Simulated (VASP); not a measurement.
# NaWO3 (P4/mmm) in VASP: further runs

NaWO3 is run at these levels: PBEsol; tasks: single point.

Program: VASP 6.6.1. These are calculated values, not measurements. Logs are shortened: lines on timing, memory, paths and dates and some standing lists are left out, and cuts for length are marked.

## (1) The cell of the first run

Symmetry: P4/mmm, No. 123, tetragonal system. Conventional cell: a = 3.850 Å, b = 3.850 Å, c = 3.889 Å, α = 90.00°, β = 90.00°, γ = 90.00°. Within 3.6 Å of Na (site symmetry 4/mmm) lie 12 O at 2.72 to 2.74 Å and 8 W at 3.35 Å. Within 2.6 Å of W (site symmetry 4/mmm) lie 6 O at 1.93 to 1.94 Å. Within 2.6 Å of O (site symmetry mmm) lie 2 W at 1.93 Å. O (site symmetry 4/mmm) has 2 W at 1.94 Å within 2.6 Å.

## (2) Single point, PBEsol (strain +0.0100 x Voigt [0, 1, 0, 0, 0, 0])

Contents of INCAR:

```
ALGO = Normal
EDIFF = 1E-6
ENCUT = 520
GGA = PS
ISIF = 2
ISMEAR = 0
LASPH = True
LCHARG = False
LREAL = False
LWAVE = False
NBANDS = 28
NELM = 100
PREC = Accurate
SIGMA = 0.15
```

Contents of KPOINTS:

```
k-points
0
Gamma
  12 12 12
```

Contents of POSCAR:

```
NaWO3
1.0
    3.8500000000      0.0000000000      0.0000000000
    0.0000000000      3.8885000000      0.0000000000
    0.0000000000      0.0000000000      3.8500000000
Na W O
1 1 3
Direct
    0.0000000000      0.0000000000      0.0000000000
    0.5000000000      0.5000000000      0.5000000000
    0.5000000000      0.5000000000      0.0000000000
    0.0000000000      0.5000000000      0.5000000000
    0.5000000000      0.0000000000      0.5000000000
```

Potentials or basis: VASP PAW PBE potentials, release 64 (Na_pv, W_sv, O).

The run is started by

```sh
$ cat potpaw_PBE.64/Na_pv/POTCAR potpaw_PBE.64/W_sv/POTCAR potpaw_PBE.64/O/POTCAR > POTCAR
$ mpirun -np 1 vasp_std > vasp.out
```

OUTCAR:

```text
EDIFF = 1E-6
   ENCUT = 520
   GGA = PS
   ISIF = 2
   ISMEAR = 0
   LASPH = True
   LREAL = False
   NELM = 100
   PREC = Accurate

 ion  position               nearest neighbor table
   1  0.000  0.000  0.000-
   2  0.500  0.500  0.500-   3 1.93   4 1.93   3 1.93   4 1.93   5 1.94   5 1.94
   3  0.500  0.500  0.000-   2 1.93   2 1.93
   4  0.000  0.500  0.500-   2 1.93   2 1.93
   5  0.500  0.000  0.500-   2 1.94   2 1.94

  LATTYP: Found a simple tetragonal cell.
 ALAT       =     3.8500000000
 C/A-ratio  =     1.0100000000

  Lattice vectors:

 A1 = (  -3.8500000000,   0.0000000000,   0.0000000000)
 A2 = (   0.0000000000,   0.0000000000,   3.8500000000)
 A3 = (   0.0000000000,   3.8885000000,   0.0000000000)

Analysis of symmetry for initial positions (statically):
=====================================================================
 Subroutine PRICEL returns:
 Original cell was already a primitive cell.

 Routine SETGRP: Setting up the symmetry group for a
 simple tetragonal supercell.

 Subroutine GETGRP returns: Found 16 space group operations
 (whereof 16 operations were pure point group operations)
 out of a pool of 16 trial point group operations.

The static configuration has the point symmetry D_4h.

Analysis of symmetry for dynamics (positions and initial velocities):
=====================================================================
 Subroutine PRICEL returns:
 Original cell was already a primitive cell.

 Routine SETGRP: Setting up the symmetry group for a
 simple tetragonal supercell.

 Subroutine GETGRP returns: Found 16 space group operations
 (whereof 16 operations were pure point group operations)
 out of a pool of 16 trial point group operations.

The dynamic configuration has the point symmetry D_4h.

 Subroutine INISYM returns: Found 16 space group operations
 (whereof 16 operations are pure point group operations),
 and found     1 'primitive' translations

----------------------------------------------------------------------------------------

                                     Primitive cell

  volume of cell :      57.6373

  direct lattice vectors                    reciprocal lattice vectors
     3.850000000  0.000000000  0.000000000     0.259740260  0.000000000  0.000000000
     0.000000000  3.888500000  0.000000000     0.000000000  0.257168574  0.000000000
     0.000000000  0.000000000  3.850000000     0.000000000  0.000000000  0.259740260

  length of vectors
     3.850000000  3.888500000  3.850000000     0.259740260  0.257168574  0.259740260

  position of ions in fractional coordinates (direct lattice)
     0.000000000  0.000000000  0.000000000
     0.500000000  0.500000000  0.500000000
     0.500000000  0.500000000  0.000000000
     0.000000000  0.500000000  0.500000000
     0.500000000  0.000000000  0.500000000

  ion indices of the primitive-cell ions
   primitive index   ion index
                 1           1
                 2           2
                 3           3
                 4           4
                 5           5

----------------------------------------------------------------------------------------

 KPOINTS: k-points

Automatic generation of k-mesh.
 Grid dimensions read from file:
 generate k-points for:   12   12   12

 Generating k-lattice:

  Cartesian coordinates                     Fractional coordinates (reciprocal lattice)
     0.021645022  0.000000000  0.000000000     0.083333333  0.000000000  0.000000000
     0.000000000  0.021430715  0.000000000     0.000000000  0.083333333  0.000000000
     0.000000000  0.000000000  0.021645022     0.000000000  0.000000000  0.083333333

  Length of vectors
     0.021645022  0.021430715  0.021645022

  Shift w.r.t. Gamma in fractional coordinates (k-lattice)
     0.000000000  0.000000000  0.000000000

 Subroutine IBZKPT returns following result:
 ===========================================

 Found    196 irreducible k-points:

 Following reciprocal coordinates:
            Coordinates               Weight
  0.000000  0.000000  0.000000      1.000000
  0.083333  0.000000  0.000000      4.000000
  0.166667  0.000000  0.000000      4.000000
  0.250000  0.000000  0.000000      4.000000
  0.333333  0.000000  0.000000      4.000000
  0.416667  0.000000  0.000000      4.000000
[... 16 lines left out ...]
  0.083333  0.250000  0.000000      8.000000
  0.166667  0.250000  0.000000      8.000000
 [... further k-points ...]
   k-points           NKPTS =    196   k-points in BZ     NKDIM =    196   number of bands    NBANDS=     28
   number of dos      NEDOS =    301   number of ions     NIONS =      5
   total plane-waves  NPLWV =  27000
   dimension x,y,z NGX =    30 NGY =   30 NGZ =   30
   dimension x,y,z NGXF=    60 NGYF=   60 NGZF=   60
   ions per type =               1   1   3
   NGX,Y,Z   is equivalent  to a cutoff of  12.95, 12.83, 12.95 a.u.
   NGXF,Y,Z  is equivalent  to a cutoff of  25.91, 25.65, 25.91 a.u.
 SYSTEM =  unknown system
   PREC   = accura    normal or accurate (medium, high low for compatibility)
   ISTART =      0    job   : 0-new  1-cont  2-samecut
   ICHARG =      2    charge: 1-file 2-atom 10-const
   ISPIN  =      1    spin polarized calculation?
   LNONCOLLINEAR =      F non collinear calculations
   LSORBIT =      F    spin-orbit coupling
   LASPH  =      T    aspherical Exc in radial PAW
   ENCUT  =  520.0 eV  38.22 Ry    6.18 a.u.   7.16  7.23  7.16*2*pi/ulx,y,z
   NELM   =    100;   NELMIN=  2; NELMDL= -5     # of ELM steps
   EDIFF  = 0.1E-05   stopping-criterion for ELM
   LREAL  =      F    real-space projection
   EDIFFG = 0.1E-04   stopping-criterion for IOM
   NSW    =      0    number of steps for IOM
   IBRION =     -1    ionic relax: 0-MD 1-quasi-New 2-CG
   NFREE  =      0    steps in history (QN), initial steepest desc. (CG)
   ISIF   =      2    stress and relaxation
   ISYM   =      2    0-nonsym 1-usesym 2-fastsym
   POTIM  = 0.5000    time-step for ionic-motion
   TEBEG  =    0.0;   TEEND  =   0.0 temperature during run
   PSTRESS=    0.0 pullay stress
   NELECT =      39.0000    total number of electrons
   NUPDOWN=      -1.0000    fix difference up-down
   EMIN   =  10.00;   EMAX   =-10.00  energy-range for DOS
   EFERMI =   0.00;   METHOD = LEGACY
   ISMEAR =     0;   SIGMA  =   0.15  broadening in eV -4-tet -1-fermi 0-gaus
   EFERMI_NEDOS =   21; number of points for ismear=-14 and -15
   IALGO  =     38    algorithm
   IMIX   =      4    mixing-type and parameters
     AMIX     =   0.40;   BMIX     =  1.00
     AMIX_MAG =   1.60;   BMIX_MAG =  1.00
  volume/ion in A,a.u.               =      11.53        77.79
  Fermi-wavevector in a.u.,A,eV,Ry     =   1.437237  2.715985 28.104893  2.065651
  Thomas-Fermi vector in A             =   2.556337
   LORBIT       =      0    0 simple, 1 ext, 2 COOP (PROOUT), +10 PAW based schemes
   GGA     = PS    functional components
   LHFCALC =     F    Hartree Fock is set to
   AEXX    =    0.0000 exact exchange contribution
   IVDW    =     0    specifies the selected vdW correction
   LEPSILON=     F    determine dielectric tensor
   LRPA    =     F    only Hartree local field effects (RPA)
 non-spin polarized calculation
 Gauss-broadening in eV      SIGMA  =   0.15
  energy-cutoff  :      520.00
  volume of cell :       57.64
 maximum number of plane-waves:      1570
 NGX is ok and might be reduce to    30
   NGX = 15   NGY = 15   NGZ = 15

 number of electron      39.0000038 magnetization

 Free energy of the ion-electron system (eV)
  ---------------------------------------------------
  ext. energy  EPLUGINS =         0.00000000
  ---------------------------------------------------
  free energy    TOTEN  =       -41.62746247 eV

  energy without entropy =      -41.61900694  energy(sigma->0) =      -41.62323471

 E-fermi :   6.1533     XC(G=0): -11.0640

 val. band max:        6.1509579105   @ k =   0.1667   0.5000   0.1667
 cond. band min:       6.1696721386   @ k =   0.1667   0.1667   0.1667
 fundamental gap:      0.0187142282
 Fermi energy:         6.1533405863

 k-point     1 :       0.0000    0.0000    0.0000
  band No.  band energies     occupation
      1     -70.0301      2.00000
      2     -34.3310      2.00000
      3     -34.3310      2.00000
      4     -34.3067      2.00000
      5     -18.3400      2.00000
      6     -18.3363      2.00000
[... 20 lines left out ...]
     27      14.5496      0.00000
     28      17.0425      0.00000

 k-point     2 :       0.0833    0.0000    0.0000
  band No.  band energies     occupation
      1     -70.0300      2.00000
      2     -34.3364      2.00000
      3     -34.3307      2.00000
      4     -34.3065      2.00000
      5     -18.3399      2.00000
      6     -18.3392      2.00000
[... 20 lines left out ...]
     27      14.6601      0.00000
     28      17.0072      0.00000

 k-point     3 :       0.1667    0.0000    0.0000
  band No.  band energies     occupation
      1     -70.0299      2.00000
      2     -34.3510      2.00000
      3     -34.3301      2.00000
      4     -34.3058      2.00000
      5     -18.3469      2.00000
      6     -18.3396      2.00000
[... 20 lines left out ...]
     27      14.9878      0.00000
     28      17.1087      0.00000

 k-point     4 :       0.2500    0.0000    0.0000
  band No.  band energies     occupation
      1     -70.0298      2.00000
      2     -34.3709      2.00000
      3     -34.3292      2.00000
      4     -34.3049      2.00000
      5     -18.3575      2.00000
      6     -18.3392      2.00000
[... 20 lines left out ...]
     27      15.4654      0.00000
     28      17.4902      0.00000

 k-point     5 :       0.3333    0.0000    0.0000
  band No.  band energies     occupation
      1     -70.0296      2.00000
      2     -34.3906      2.00000
      3     -34.3283      2.00000
      4     -34.3040      2.00000
      5     -18.3678      2.00000
      6     -18.3387      2.00000
[... 20 lines left out ...]
     27      15.9882      0.00000
     28      17.6401      0.00000

 k-point     6 :       0.4167    0.0000    0.0000
  band No.  band energies     occupation
      1     -70.0296      2.00000
      2     -34.4050      2.00000
      3     -34.3276      2.00000
      4     -34.3034      2.00000
      5     -18.3753      2.00000
      6     -18.3384      2.00000
[... 463 lines left out ...]
      5     -18.3729      2.00000
      6     -18.3437      2.00000
[... 20 lines left out ...]
     27      16.0098      0.00000
     28      16.9064      0.00000

 k-point    22 :       0.0000    0.2500    0.0000
  band No.  band energies     occupation
      1     -70.0298      2.00000
      2     -34.3417      2.00000
      3     -34.3294      2.00000
      4     -34.3294      2.00000
      5     -18.3605      2.00000
      6     -18.3355      2.00000
[... 20 lines left out ...]
     27      15.4181      0.00000
     28      17.4009      0.00000

 k-point    23 :       0.0833    0.2500    0.0000
  band No.  band energies     occupation
      1     -70.0298      2.00000
      2     -34.3415      2.00000
      3     -34.3348      2.00000
      4     -34.3292      2.00000
      5     -18.3599      2.00000
      6     -18.3375      2.00000
[... 20 lines left out ...]
     27      15.3477      0.00000
     28      17.1752      0.00000

 k-point    24 :       0.1667    0.2500    0.0000
  band No.  band energies     occupation
      1     -70.0297      2.00000
      2     -34.3494      2.00000
      3     -34.3408      2.00000
      4     -34.3286      2.00000
      5     -18.3584      2.00000
      6     -18.3429      2.00000
[... 20 lines left out ...]
     27      15.1017      0.00000
     28      17.0716      0.00000

 [... further k-points ...]

------------------------ aborting loop because EDIFF is reached ----------------------------------------

  FORCE on cell =-STRESS in cart. coord.  units (eV):
  Direction    XX          YY          ZZ          XY          YZ          ZX
  --------------------------------------------------------------------------------------
  -------------------------------------------------------------------------------------
  Total        1.8618660      0.2578584      1.8618660      0.0000000      0.0000000      0.0000000
  in kB       51.7553728      7.1678402     51.7553728      0.0000000      0.0000000      0.0000000
  external PRESSURE =      36.8928619 kB  Pullay stress =       0.0000000 kB

 VOLUME and BASIS-vectors are now :
 -----------------------------------------------------------------------------
  energy-cutoff  :      520.00
  volume of cell :       57.64
      direct lattice vectors                 reciprocal lattice vectors
     3.850000000  0.000000000  0.000000000     0.259740260  0.000000000  0.000000000
     0.000000000  3.888500000  0.000000000     0.000000000  0.257168574  0.000000000
     0.000000000  0.000000000  3.850000000     0.000000000  0.000000000  0.259740260

 POSITION                                       TOTAL-FORCE (eV/Angst)
 -----------------------------------------------------------------------------------
      0.00000      0.00000      0.00000         0.000000      0.000000      0.000000
      1.92500      1.94425      1.92500         0.000000      0.000000      0.000000
      1.92500      1.94425      0.00000         0.000000      0.000000      0.000000
      0.00000      1.94425      1.92500         0.000000      0.000000      0.000000
      1.92500      0.00000      1.92500         0.000000      0.000000      0.000000
 -----------------------------------------------------------------------------------
    total drift:                                0.000000      0.000000     -0.000000

  FREE ENERGIE OF THE ION-ELECTRON SYSTEM (eV)
  ---------------------------------------------------
  free  energy   TOTEN  =       -41.6274624715 eV

  energy  without entropy=      -41.6190069418  energy(sigma->0) =      -41.62323471
```

Wall time 2.1 min (1 thread of Intel Xeon 6975P-C (Granite Rapids), shared host); peak memory 0.38 GiB.

What came out:

```
Free energy            : -41.6275 eV
Pressure               : 3.7 GPa
Band gap on the k mesh : zero (an odd number of electrons rules out a gap without spin polarisation)
```

Caveat: the cell differs from its parent crystal (strain +0.0100 x Voigt [0, 1, 0, 0, 0, 0]); the cell stands under pressure; the PAW data sets were made with another functional, which shifts forces and pressure a little; spin-orbit coupling is left out, which moves the levels of the heavy elements; an odd number of electrons without spin polarisation forces a metal; a magnetic or distorted state may lie lower.

(Continued in part 2 of 3.)

The gap in the log of VASP goes by the Fermi energy; the results here count the filled bands.